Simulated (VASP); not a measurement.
# RPA total energies of Li2O, part 2 of 2

Wanted: where the RPA puts the energy minimum of Li2O. The scan starts from a database cell, scaled to the smallest volume of the series. The cell is of the fluorite type, one of the forms listed for this formula. The start is a cell from a database of measured crystal structures.

VASP 6.6.1, plane waves and PAW; the level of theory is named at each step.

So far. Step 26 (RPA correlation, volume ratio 1.03): Extrapolated by the program to an infinite response cutoff, the correlation energy is -3.9978 eV an atom, -9 meV against the point before. With exact exchange the total is -12.4148 eV an atom. Step 27 (Comparison: r2SCAN, volume ratio 1.03): Its energy is -5.5399 eV an atom, on a zero of its own.

**28. Orbitals for comparison: HSE06, volume ratio 1.03**

This step: PBE; plane waves and PAW (O_GW, Li_GW) (VASP 6.6.1).

INCAR reads:

```
SYSTEM = Li2O
PREC = Accurate
ENCUT = 560
EDIFF = 1E-05
NELM = 100
ISMEAR = 0
SIGMA = 0.05
LREAL = .FALSE.
ALGO = Normal
GGA = PE
NBANDS = 10
LORBIT = 11
LWAVE = .TRUE.
LCHARG = .FALSE.
KPAR = 8
```

POSCAR reads:

```
Li2O
1.0
    0.0000000000      2.3278232665      2.3278232665
    2.3278232665      0.0000000000      2.3278232665
    2.3278232665      2.3278232665      0.0000000000
O Li
1 2
Direct
    0.0000000000      0.0000000000      0.0000000000
    0.7500000000      0.7500000000      0.7500000000
    0.2500000000      0.2500000000      0.2500000000
```

KPOINTS reads:

```
Automatic mesh
0
Gamma
4 4 4
0 0 0
```

Potentials, in the order of the species: O_GW and Li_GW (PBE family, release 64).

Started as:

```
$ mpirun -np 8 vasp_std
```

The job ended after 3 s (8 MPI ranks of Intel Xeon 6975P-C (Granite Rapids), shared host; peak memory 1.2 GiB; 14 s of CPU time).

The run ends at a pressure of -0.84 GPa.

**29. Comparison: HSE06, volume ratio 1.03**

This step: HSE06; plane waves and PAW (O_GW, Li_GW) (VASP 6.6.1).

INCAR reads:

```
SYSTEM = Li2O
PREC = Accurate
ENCUT = 560
EDIFF = 1E-06
NELM = 100
ISMEAR = 0
SIGMA = 0.05
LREAL = .FALSE.
ALGO = Normal
LHFCALC = .TRUE.
AEXX = 0.25
GGA = PE
HFSCREEN = 0.2
LASPH = .TRUE.
NBANDS = 10
PRECFOCK = Fast
LWAVE = .FALSE.
LCHARG = .FALSE.
KPAR = 8
```

POSCAR is that of step 28.

KPOINTS is that of step 28.

The run starts from files that an earlier step left in the folder.

Started as:

```
$ mpirun -np 8 vasp_std
```

Run time: 12 s. Hardware: 8 MPI ranks; peak memory 1.8 GiB; 72 s of CPU time.

Its energy is -5.5600 eV an atom, on a zero of its own.

**30. Orbitals, volume ratio 1.06**

This step: PBE; plane waves and PAW (O_GW, Li_GW) (VASP 6.6.1).

The same chain follows at a volume ratio of 1.06.

INCAR reads:

```
SYSTEM = Li2O
PREC = Accurate
ENCUT = 560
EDIFF = 1E-08
NELM = 100
ISMEAR = 0
SIGMA = 0.05
LREAL = .FALSE.
ALGO = Normal
GGA = PE
NBANDS = 10
LORBIT = 11
LWAVE = .TRUE.
LCHARG = .FALSE.
KPAR = 8
```

POSCAR reads:

```
Li2O
1.0
    0.0000000000      2.3502075557      2.3502075557
    2.3502075557      0.0000000000      2.3502075557
    2.3502075557      2.3502075557      0.0000000000
O Li
1 2
Direct
    0.0000000000      0.0000000000      0.0000000000
    0.7500000000      0.7500000000      0.7500000000
    0.2500000000      0.2500000000      0.2500000000
```

KPOINTS is that of step 29.

Started as:

```
$ mpirun -np 8 vasp_std
```

Elapsed: 3.6 s, on 8 MPI ranks; peak memory 1.2 GiB; 17 s of CPU time.

The run ends at a pressure of -2.83 GPa.

**31. Exact exchange, volume ratio 1.06**

This step: Hartree-Fock energy on PBE orbitals; plane waves and PAW (O_GW, Li_GW) (VASP 6.6.1).

INCAR reads:

```
SYSTEM = Li2O
PREC = Accurate
ENCUT = 560
ISMEAR = 0
SIGMA = 0.05
LREAL = .FALSE.
GGA = PE
NBANDS = 10
ALGO = Eigenval
NELM = 1
LHFCALC = .TRUE.
AEXX = 1
ALDAC = 0
AGGAC = 0
PRECFOCK = Normal
LWAVE = .FALSE.
LCHARG = .FALSE.
```

POSCAR is that of step 30.

KPOINTS is that of step 30.

The run starts from files that an earlier step left in the folder.

Started as:

```
$ mpirun -np 8 vasp_std
```

It took 6.2 s on 8 MPI ranks; peak memory 0.83 GiB.

The Hartree-Fock energy on these orbitals is -8.4074 eV an atom.

**32. Empty bands, volume ratio 1.06**

This step: PBE; plane waves and PAW (O_GW, Li_GW) (VASP 6.6.1).

INCAR reads:

```
SYSTEM = Li2O
PREC = Accurate
ENCUT = 560
ISMEAR = 0
SIGMA = 0.05
LREAL = .FALSE.
GGA = PE
NBANDS = 816
ALGO = Exact
NELM = 1
LWAVE = .TRUE.
LCHARG = .FALSE.
LOPTICS = .TRUE.
NEDOS = 1000
CSHIFT = 0.1
```

POSCAR is that of step 31.

KPOINTS is that of step 31.

Started as:

```
$ mpirun -np 8 vasp_std
```

Wall time 5 s (8 MPI ranks); peak memory 1.1 GiB.

WAVECAR now holds 816 bands for 8 electrons.

**33. RPA correlation, volume ratio 1.06**

This step: RPA correlation on PBE orbitals; plane waves and PAW (O_GW, Li_GW) (VASP 6.6.1).

INCAR reads:

```
SYSTEM = Li2O
PREC = Accurate
ENCUT = 560
ISMEAR = 0
SIGMA = 0.05
LREAL = .FALSE.
GGA = PE
NBANDS = 816
ALGO = ACFDT
ENCUTGW = 200
NOMEGA = 12
PRECFOCK = Fast
LWAVE = .FALSE.
LCHARG = .FALSE.
```

POSCAR is that of step 32.

KPOINTS is that of step 32.

Started as:

```
$ mpirun -np 8 vasp_std
```

Elapsed: 34 s, on 8 MPI ranks; peak memory 1.8 GiB.

Extrapolated by the program to an infinite response cutoff, the correlation energy is -4.0063 eV an atom, -8 meV against the point before. With exact exchange the total is -12.4136 eV an atom.

**34. Comparison: r2SCAN, volume ratio 1.06**

This step: r2SCAN; plane waves and PAW (O_GW, Li_GW) (VASP 6.6.1).

INCAR reads:

```
SYSTEM = Li2O
PREC = Accurate
ENCUT = 560
EDIFF = 1E-06
NELM = 100
ISMEAR = 0
SIGMA = 0.05
LREAL = .FALSE.
ALGO = Normal
METAGGA = R2SCAN
LASPH = .TRUE.
NBANDS = 10
LWAVE = .FALSE.
LCHARG = .FALSE.
KPAR = 8
```

POSCAR is that of step 33.

KPOINTS is that of step 33.

Started as:

```
$ mpirun -np 8 vasp_std
```

Run time: 7.8 s. Hardware: 8 MPI ranks; peak memory 1.2 GiB; 54 s of CPU time.

Its energy is -5.5335 eV an atom, on a zero of its own.

**35. Orbitals for comparison: HSE06, volume ratio 1.06**

This step: PBE; plane waves and PAW (O_GW, Li_GW) (VASP 6.6.1).

INCAR reads:

```
SYSTEM = Li2O
PREC = Accurate
ENCUT = 560
EDIFF = 1E-05
NELM = 100
ISMEAR = 0
SIGMA = 0.05
LREAL = .FALSE.
ALGO = Normal
GGA = PE
NBANDS = 10
LORBIT = 11
LWAVE = .TRUE.
LCHARG = .FALSE.
KPAR = 8
```

POSCAR is that of step 34.

KPOINTS is that of step 34.

Started as:

```
$ mpirun -np 8 vasp_std
```

Elapsed: 2.8 s, on 8 MPI ranks; peak memory 1.2 GiB.

The run ends at a pressure of -2.94 GPa.

**36. Comparison: HSE06, volume ratio 1.06**

This step: HSE06; plane waves and PAW (O_GW, Li_GW) (VASP 6.6.1).

INCAR reads:

```
SYSTEM = Li2O
PREC = Accurate
ENCUT = 560
EDIFF = 1E-06
NELM = 100
ISMEAR = 0
SIGMA = 0.05
LREAL = .FALSE.
ALGO = Normal
LHFCALC = .TRUE.
AEXX = 0.25
GGA = PE
HFSCREEN = 0.2
LASPH = .TRUE.
NBANDS = 10
PRECFOCK = Fast
LWAVE = .FALSE.
LCHARG = .FALSE.
KPAR = 8
```

POSCAR is that of step 35.

KPOINTS is that of step 35.

The WAVECAR or CHGCAR of an earlier step is read.

Started as:

```
$ mpirun -np 8 vasp_std
```

It took 11 s on 8 MPI ranks; peak memory 1.9 GiB.

Its energy is -5.5528 eV an atom, on a zero of its own.

**37. Summary**

This step: exact exchange and RPA correlation on PBE orbitals, beside r2SCAN, beside HSE06; plane waves and PAW (VASP 6.6.1).

No new run; the numbers come from the runs before.

This step gave:

```
equilibrium volume, EXX+RPA : 8.450 Å³/atom
bulk modulus                : 77.47 GPa
```

Table of energy above the lowest point by volume; values in meV/atom:

```csv
volume (Å³/atom),PBE,EXX,EXX+RPA,r2SCAN,HSE06
7.674,15.5,2.96,21.9,6.24,4.76
7.919,5.81,0,9.42,0.849,0.107
8.164,0.878,1.88,2.72,0,0
8.409,0,7.93,0,3.07,3.80
8.654,2.61,17.6,1.20,9.51,10.9
```

Cost is wall time times ranks on a shared host; the EXX and RPA rows hold the orbitals run too, the hybrid row not its starting run, and runs of a few seconds are mostly start-up. Fits of the equation of state:

```csv
level,V0 (Å³/atom),B0 (GPa),fit error (meV/atom),minimum inside the series,cost a point (core minutes)
PBE,8.344,80.9,8.74e-4,yes,0.54
EXX,7.941,101.1,5.85e-4,yes,1.56
EXX+RPA,8.45,77.47,0.08384,yes,7.35
r2SCAN,8.09,88.33,9.28e-4,yes,1.13
HSE06,8.046,90.09,6.06e-4,yes,1.5
```

**38. What came out**

```
PBE     : V0 8.344 Å³/atom, B0 80.9 GPa
EXX     : V0 7.941 Å³/atom, B0 101 GPa
EXX+RPA : V0 8.450 Å³/atom, B0 77.5 GPa
r2SCAN  : V0 8.090 Å³/atom, B0 88.3 GPa
HSE06   : V0 8.046 Å³/atom, B0 90.1 GPa
```

In words: Exact exchange with RPA correlation puts the minimum at 8.450 Å³ an atom, with a bulk modulus of 77.5 GPa. PBE puts the volume 1.3 % below EXX+RPA, at roughly 1/14 of its cost. r2SCAN puts the volume 4.3 % below EXX+RPA, at roughly 1/7 of its cost. HSE06 puts the volume 4.8 % below EXX+RPA, at roughly 1/5 of its cost. Correlation widens the exact-exchange volume by 6.4 %. Exact exchange and correlation are taken on one coarse mesh and aren't self-consistent; the correlation energy is extrapolated in the response cutoff by the program, which at the first volume adds -552 meV an atom to the value at the highest cutoff and varies with the volume; a small fit error says nothing about that part. NBANDS follows the largest plane-wave count of any k point, which rises in steps with the volume. The cheaper functionals share the mesh, and the fits are third-order Birch-Murnaghan curves. Not tabulated here, as repeats of values shown or as unfit to read for their mesh, reference level or band range: eps2 curves (empty bands); eps1 curves and static values (empty bands); gaps (empty bands).

[Lines on the potential files, build, host, timing and source positions are cut from VASP's logs without a mark.]

[Logs are printed without paths, hosts, clocks, repeated set-up lines and the standing remarks that a program may print on its own settings, such as how far it seeks lower states.]

[Hosts, paths, dates, database ids (printed as entryN), source tags and the programs' standing remarks are cut or masked in the printed files.]

[Pressures printed for these runs are not shown converged in the cutoff: they can be off by several GPa and have the wrong sign.]
